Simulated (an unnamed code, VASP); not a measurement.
# HfS2: VASP beside the unnamed code, part 2 of 3

Wanted: the spread between two codes on one cell, functional and k mesh.  The cell comes out of the VASP series on this material, whose earlier steps may have relaxed, scaled or displaced it; both programs get it as it stands.

VASP 6.6.1 and the unnamed code.

So far: Starting point; the unnamed code: zone-centre phonons, PBE.

### 3. VASP: zone-centre phonons, PBE

Level of this step: PBE; plane waves and PAW (Hf_pv, S) (VASP).

The same cell, functional and mesh now go to VASP, with its own data sets and cutoff.

Lines of VASP's logs that name or quote its potential files are left out.

File INCAR:

```
SYSTEM = HfS2
PREC = Accurate
ENCUT = 400
EDIFF = 1E-08
NELM = 100
ISMEAR = 0
SIGMA = 0.02
LREAL = .FALSE.
ALGO = Normal
GGA = PE
NBANDS = 17
LASPH = .TRUE.
LORBIT = 11
LWAVE = .FALSE.
LCHARG = .FALSE.
KPAR = 4
IBRION = 8
LEPSILON = .TRUE.
```

File POSCAR:

```
HfS2
1.0
    3.6396640000      0.0000000000      0.0000000000
   -1.8198320000      3.1520420000      0.0000000000
    0.0000000000      0.0000000000      6.0555620000
Hf S
1 2
Direct
    0.0000000000      0.0000000000      0.0000000000
    0.6666670000      0.3333330000      0.7618284402
    0.3333330000      0.6666670000      0.2381715598
```

File KPOINTS:

```
Automatic mesh
0
Gamma
12 12 8
0 0 0
```

Potentials, in the order of the species: Hf_pv and S (PBE family, release 64).

Run with:

```bash
$ mpirun -np 4 vasp_std
```

The program printed:

```text
[banner, memory and clock lines left out]
running    4 mpi-ranks, on    1 nodes
 distrk:  each k-point on    1 cores,    4 groups
 distr:  one band on    1 cores,    1 groups

 POSCAR found type information on POSCAR HfS
 POSCAR found :  2 types and       3 ions
 LDA part: xc-table for (Slater+PW92), standard interpolation
 POSCAR, INCAR and KPOINTS ok, starting setup
 FFT: planning ... GRIDC
 FFT: planning ... GRID_SOFT
 FFT: planning ... GRID
 WAVECAR not read
 entering main loop
       N       E                     dE             d eps       ncg     rms          rms(c)
DAV:   1     0.791622317587E+02    0.79162E+02   -0.96270E+03  4542   0.932E+02
DAV:   2    -0.202167979432E+02   -0.99379E+02   -0.96986E+02  5940   0.217E+02
DAV:   3    -0.246985680852E+02   -0.44818E+01   -0.44709E+01  5908   0.421E+01
DAV:   4    -0.247529134985E+02   -0.54345E-01   -0.54318E-01  6288   0.539E+00
DAV:   5    -0.247541013242E+02   -0.11878E-02   -0.11876E-02  6272   0.726E-01    0.486E+01
DAV:   6    -0.230090731054E+02    0.17450E+01   -0.48400E+00  5183   0.106E+01    0.364E+01
DAV:   7    -0.229720409031E+02    0.37032E-01   -0.16768E+00  6029   0.747E+00    0.357E+00
DAV:   8    -0.229147208206E+02    0.57320E-01   -0.27435E-01  5338   0.295E+00    0.176E+00
DAV:   9    -0.229116678554E+02    0.30530E-02   -0.26463E-02  5948   0.983E-01    0.725E-01
DAV:  10    -0.229117906942E+02   -0.12284E-03   -0.31183E-03  5751   0.297E-01    0.338E-01
DAV:  11    -0.229118603131E+02   -0.69619E-04   -0.12264E-04  5953   0.787E-02    0.160E-01
DAV:  12    -0.229118611378E+02   -0.82469E-06   -0.27232E-05  5642   0.284E-02    0.274E-02
DAV:  13    -0.229118640516E+02   -0.29138E-05   -0.68355E-06  5585   0.148E-02    0.922E-03
DAV:  14    -0.229118642852E+02   -0.23357E-06   -0.85753E-07  5984   0.581E-03    0.447E-03
DAV:  15    -0.229118643484E+02   -0.63244E-07   -0.22292E-08  5574   0.894E-04    0.217E-03
DAV:  16    -0.229118644090E+02   -0.60651E-07   -0.35478E-08  5011   0.992E-04    0.781E-04
DAV:  17    -0.229118643880E+02    0.21086E-07   -0.11601E-09  4068   0.185E-04    0.840E-04
DAV:  18    -0.229118643817E+02    0.63105E-08   -0.62379E-10  2752   0.128E-04
   1 F= -.22911864E+02 E0= -.22911864E+02  d E =-.111761E-47
 Linear response reoptimize wavefunctions to high precision
DAV:   1    -0.229118643880E+02   -0.63451E-08   -0.75850E-11  3492   0.570E-05
DAV:   2    -0.229118643880E+02   -0.48658E-10   -0.80655E-12  2665   0.205E-05
 Linear response G [H, r] |phi>, progress :
  Direction:   1
       N       E                     dE             d eps       ncg     rms
RMM:   1    -0.764062282801E+02   -0.76406E+02    0.12536E+03  5568   0.220E+02
RMM:   2    -0.885043826135E+02   -0.12098E+02   -0.64191E+01  8918   0.374E+01
RMM:   3    -0.887457551070E+02   -0.24137E+00   -0.44997E+00  9280   0.979E+00
RMM:   4    -0.887157003363E+02    0.30055E-01   -0.30157E-01  9643   0.258E+00
RMM:   5    -0.887148964583E+02    0.80388E-03   -0.41127E-02 10266   0.742E-01
RMM:   6    -0.887148614633E+02    0.34995E-04   -0.37563E-03  9927   0.205E-01
RMM:   7    -0.887148826061E+02   -0.21143E-04   -0.16559E-04 10128   0.633E-02
RMM:   8    -0.887148837776E+02   -0.11716E-05   -0.15376E-04 10102   0.211E-02
RMM:   9    -0.887148831655E+02    0.61210E-06   -0.12919E-04 10052   0.970E-03
RMM:  10    -0.887148831818E+02   -0.16280E-07    0.42275E-05  9709   0.647E-03
RMM:  11    -0.887148833158E+02   -0.13394E-06   -0.33022E-05  9528   0.551E-03
RMM:  12    -0.887148830074E+02    0.30832E-06   -0.10760E-04  9366   0.526E-03
RMM:  13    -0.887148833657E+02   -0.35823E-06   -0.96514E-05  8974   0.520E-03
RMM:  14    -0.887148828506E+02    0.51504E-06   -0.11913E-04  8649   0.517E-03
 Linear response G [H, r] |phi>, progress :
  Direction:   2
       N       E                     dE             d eps       ncg     rms
RMM:   1    -0.760664548246E+02   -0.76066E+02    0.11666E+03  5588   0.215E+02
RMM:   2    -0.889523754930E+02   -0.12886E+02   -0.59982E+01  8950   0.367E+01
RMM:   3    -0.891113602429E+02   -0.15898E+00   -0.40636E+00  9408   0.948E+00
RMM:   4    -0.890942026360E+02    0.17158E-01   -0.27502E-01  9550   0.251E+00
RMM:   5    -0.890944182778E+02   -0.21564E-03   -0.38259E-02 10261   0.739E-01
RMM:   6    -0.890946551001E+02   -0.23682E-03   -0.37646E-03  9821   0.203E-01
RMM:   7    -0.890946920207E+02   -0.36921E-04   -0.37291E-04 10071   0.610E-02
RMM:   8    -0.890946936070E+02   -0.15863E-05   -0.97269E-07 10095   0.198E-02
RMM:   9    -0.890946938314E+02   -0.22443E-06   -0.43660E-05 10082   0.906E-03
RMM:  10    -0.890946926904E+02    0.11410E-05    0.10326E-04  9725   0.608E-03
RMM:  11    -0.890946935649E+02   -0.87450E-06   -0.19235E-05  9621   0.532E-03
RMM:  12    -0.890946935029E+02    0.61992E-07   -0.13560E-04  9399   0.509E-03
RMM:  13    -0.890946932374E+02    0.26555E-06   -0.97039E-05  9044   0.504E-03
RMM:  14    -0.890946931628E+02    0.74616E-07   -0.14567E-04  8813   0.502E-03
[...]
HAMIL_LR internal error: the vector H(1)-e(1) S(1) |phi(0)> is not orthogonal t
 o |phi(0)>         462           8  1.362400409385175E-004
 HAMIL_LR internal error: the vector H(1)-e(1) S(1) |phi(0)> is not orthogonal t
 o |phi(0)>         462          10  1.501606619694878E-004
 HAMIL_LR internal error: the vector H(1)-e(1) S(1) |phi(0)> is not orthogonal t
[...]
HAMIL_LR internal error: the vector H(1)-e(1) S(1) |phi(0)> is not orthogonal t
 o |phi(0)>         480          10  1.304400400605754E-004
 HAMIL_LR internal error: the vector H(1)-e(1) S(1) |phi(0)> is not orthogonal t
 o |phi(0)>         538           8  1.018573535774975E-004
 HAMIL_LR internal error: the vector H(1)-e(1) S(1) |phi(0)> is not orthogonal t
 o |phi(0)>         538          11  1.398501969229610E-004
 HAMIL_LR internal error: the vector H(1)-e(1) S(1) |phi(0)> is not orthogonal t
 o |phi(0)>         488           6  1.018812791521216E-004
 HAMIL_LR internal error: the vector H(1)-e(1) S(1) |phi(0)> is not orthogonal t
 o |phi(0)>         550           8  1.403861356971976E-004
 HAMIL_LR internal error: the vector H(1)-e(1) S(1) |phi(0)> is not orthogonal t
 o |phi(0)>         550          10  1.687935071993836E-004
 HAMIL_LR internal error: the vector H(1)-e(1) S(1) |phi(0)> is not orthogonal t
 o |phi(0)>         562           8  1.224929767610697E-004
 HAMIL_LR internal error: the vector H(1)-e(1) S(1) |phi(0)> is not orthogonal t
 o |phi(0)>         562          10  1.362421858015841E-004
 HAMIL_LR internal error: the vector H(1)-e(1) S(1) |phi(0)> is not orthogonal t
 o |phi(0)>         493           8  1.309917725981534E-004
 HAMIL_LR internal error: the vector H(1)-e(1) S(1) |phi(0)> is not orthogonal t
 o |phi(0)>         493          10  1.364260474752896E-004
 HAMIL_LR internal error: the vector H(1)-e(1) S(1) |phi(0)> is not orthogonal t
 o |phi(0)>         497           8  1.104937976435273E-004
 HAMIL_LR internal error: the vector H(1)-e(1) S(1) |phi(0)> is not orthogonal t
 o |phi(0)>         508           9  1.027574001647995E-004
 HAMIL_LR internal error: the vector H(1)-e(1) S(1) |phi(0)> is not orthogonal t
 o |phi(0)>         574           8  1.115425650193153E-004
 HAMIL_LR internal error: the vector H(1)-e(1) S(1) |phi(0)> is not orthogonal t
 o |phi(0)>         574           9  1.010988828488990E-004
 HAMIL_LR internal error: the vector H(1)-e(1) S(1) |phi(0)> is not orthogonal t
 o |phi(0)>         513           8  1.029224021664964E-004
 HAMIL_LR internal error: the vector H(1)-e(1) S(1) |phi(0)> is not orthogonal t
 o |phi(0)>         517           8  1.151405042657616E-004
 HAMIL_LR internal error: the vector H(1)-e(1) S(1) |phi(0)> is not orthogonal t
 o |phi(0)>         528           8  1.418517718097430E-004
 HAMIL_LR internal error: the vector H(1)-e(1) S(1) |phi(0)> is not orthogonal t
 o |phi(0)>         528          11  1.970222157500617E-004
 HAMIL_LR internal error: the vector H(1)-e(1) S(1) |phi(0)> is not orthogonal t
 o |phi(0)>         528          16  1.077755559249763E-004
 HAMIL_LR internal error: the vector H(1)-e(1) S(1) |phi(0)> is not orthogonal t
 o |phi(0)>         532           8  1.497373662987778E-004
 HAMIL_LR internal error: the vector H(1)-e(1) S(1) |phi(0)> is not orthogonal t
 o |phi(0)>         532          10  1.928113505701573E-004
 HAMIL_LR internal error: the vector H(1)-e(1) S(1) |phi(0)> is not orthogonal t
 o |phi(0)>         536           8  1.486553788756480E-004
 HAMIL_LR internal error: the vector H(1)-e(1) S(1) |phi(0)> is not orthogonal t
 o |phi(0)>         536          10  2.048793224879294E-004
 HAMIL_LR internal error: the vector H(1)-e(1) S(1) |phi(0)> is not orthogonal t
 o |phi(0)>         529           9  1.231207675455163E-004
 HAMIL_LR internal error: the vector H(1)-e(1) S(1) |phi(0)> is not orthogonal t
 o |phi(0)>         540           8  1.131748559007623E-004
 HAMIL_LR internal error: the vector H(1)-e(1) S(1) |phi(0)> is not orthogonal t
 o |phi(0)>         540          10  1.680780319098032E-004
 HAMIL_LR internal error: the vector H(1)-e(1) S(1) |phi(0)> is not orthogonal t
 o |phi(0)>         545           8  1.206407740550180E-004
 HAMIL_LR internal error: the vector H(1)-e(1) S(1) |phi(0)> is not orthogonal t
 o |phi(0)>         545          10  1.703338004153364E-004
 HAMIL_LR internal error: the vector H(1)-e(1) S(1) |phi(0)> is not orthogonal t
 o |phi(0)>         560          10  1.167703669589515E-004
 HAMIL_LR internal error: the vector H(1)-e(1) S(1) |phi(0)> is not orthogonal t
 o |phi(0)>         572           9  1.141772116557832E-004
 HAMIL_LR internal error: the vector H(1)-e(1) S(1) |phi(0)> is not orthogonal t
 o |phi(0)>         576           8  1.184476191712150E-004
 HAMIL_LR internal error: the vector H(1)-e(1) S(1) |phi(0)> is not orthogonal t
 o |phi(0)>         576           9  1.009401267842436E-004
RMM:  13    -0.105532796319E+00   -0.55077E-08    0.95755E-08 51328   0.119E-04    0.602E-05
 first order change of Fermi-energy   0.38113E-03
 force on displaced ion       2 direction 1 :  -4.724  -0.000  -0.000
 Born effective charge ion    2 direction 1 :  -3.365  -0.000  -0.000
 Linear response progress:
  Degree of freedom:   4/  4
       N       E                     dE             d eps       ncg     rms          rms(c)
RMM:   1    -0.125642828685E+00   -0.12564E+00    0.26095E-02 10922   0.190E+00
RMM:   2    -0.124817710343E+00    0.82512E-03   -0.25438E-03  7389   0.308E-01    0.562E-01
RMM:   3    -0.125008052573E+00   -0.19034E-03   -0.56830E-04  7559   0.964E-02    0.303E-01
RMM:   4    -0.125307870913E+00   -0.29982E-03   -0.17495E-04  7836   0.498E-02    0.680E-02
RMM:   5    -0.125317468114E+00   -0.95972E-05   -0.69982E-06  8047   0.170E-02    0.134E-02
RMM:   6    -0.125292351913E+00    0.25116E-04   -0.26527E-06  7846   0.541E-03    0.697E-03
RMM:   7    -0.125289981937E+00    0.23700E-05   -0.12557E-06  8109   0.239E-03    0.172E-03
RMM:   8    -0.125298524367E+00   -0.85424E-05   -0.28290E-07  8228   0.102E-03    0.458E-04
RMM:   9    -0.125298446393E+00    0.77974E-07    0.26924E-08  8389   0.325E-04    0.264E-04
RMM:  10    -0.125297818804E+00    0.62759E-06    0.38974E-08  8086   0.246E-04    0.123E-04
RMM:  11    -0.125297942899E+00   -0.12410E-06   -0.54150E-08  8435   0.141E-04    0.558E-05
RMM:  12    -0.125298042755E+00   -0.99855E-07    0.48083E-08  8990   0.119E-04    0.164E-05
RMM:  13    -0.125297982694E+00    0.60060E-07    0.81221E-08  9182   0.108E-04    0.996E-06
RMM:  14    -0.125297998433E+00   -0.15739E-07    0.24089E-10  9097   0.105E-04    0.350E-06
RMM:  15    -0.125297995633E+00    0.27999E-08    0.42002E-08  8689   0.104E-04    0.121E-06
 first order change of Fermi-energy  -0.51574E+00
 force on displaced ion       2 direction 3 :   0.000  -0.000  -9.980
 Born effective charge ion    2 direction 3 :   0.000  -0.000  -0.871
 Born effective charges drift removed
 Linear response finished
```

(Continued in part 3 of 3.)

[Lines on the potential files, build, host, timing and source positions are cut from VASP's logs without a mark.]

[Logs are printed without paths, hosts, clocks, repeated set-up lines and the standing remarks that a program may print on its own settings, such as how far it seeks lower states.]

[Hosts, paths, dates, database ids (printed as entryN), source tags and the programs' standing remarks are cut or masked in the printed files.]
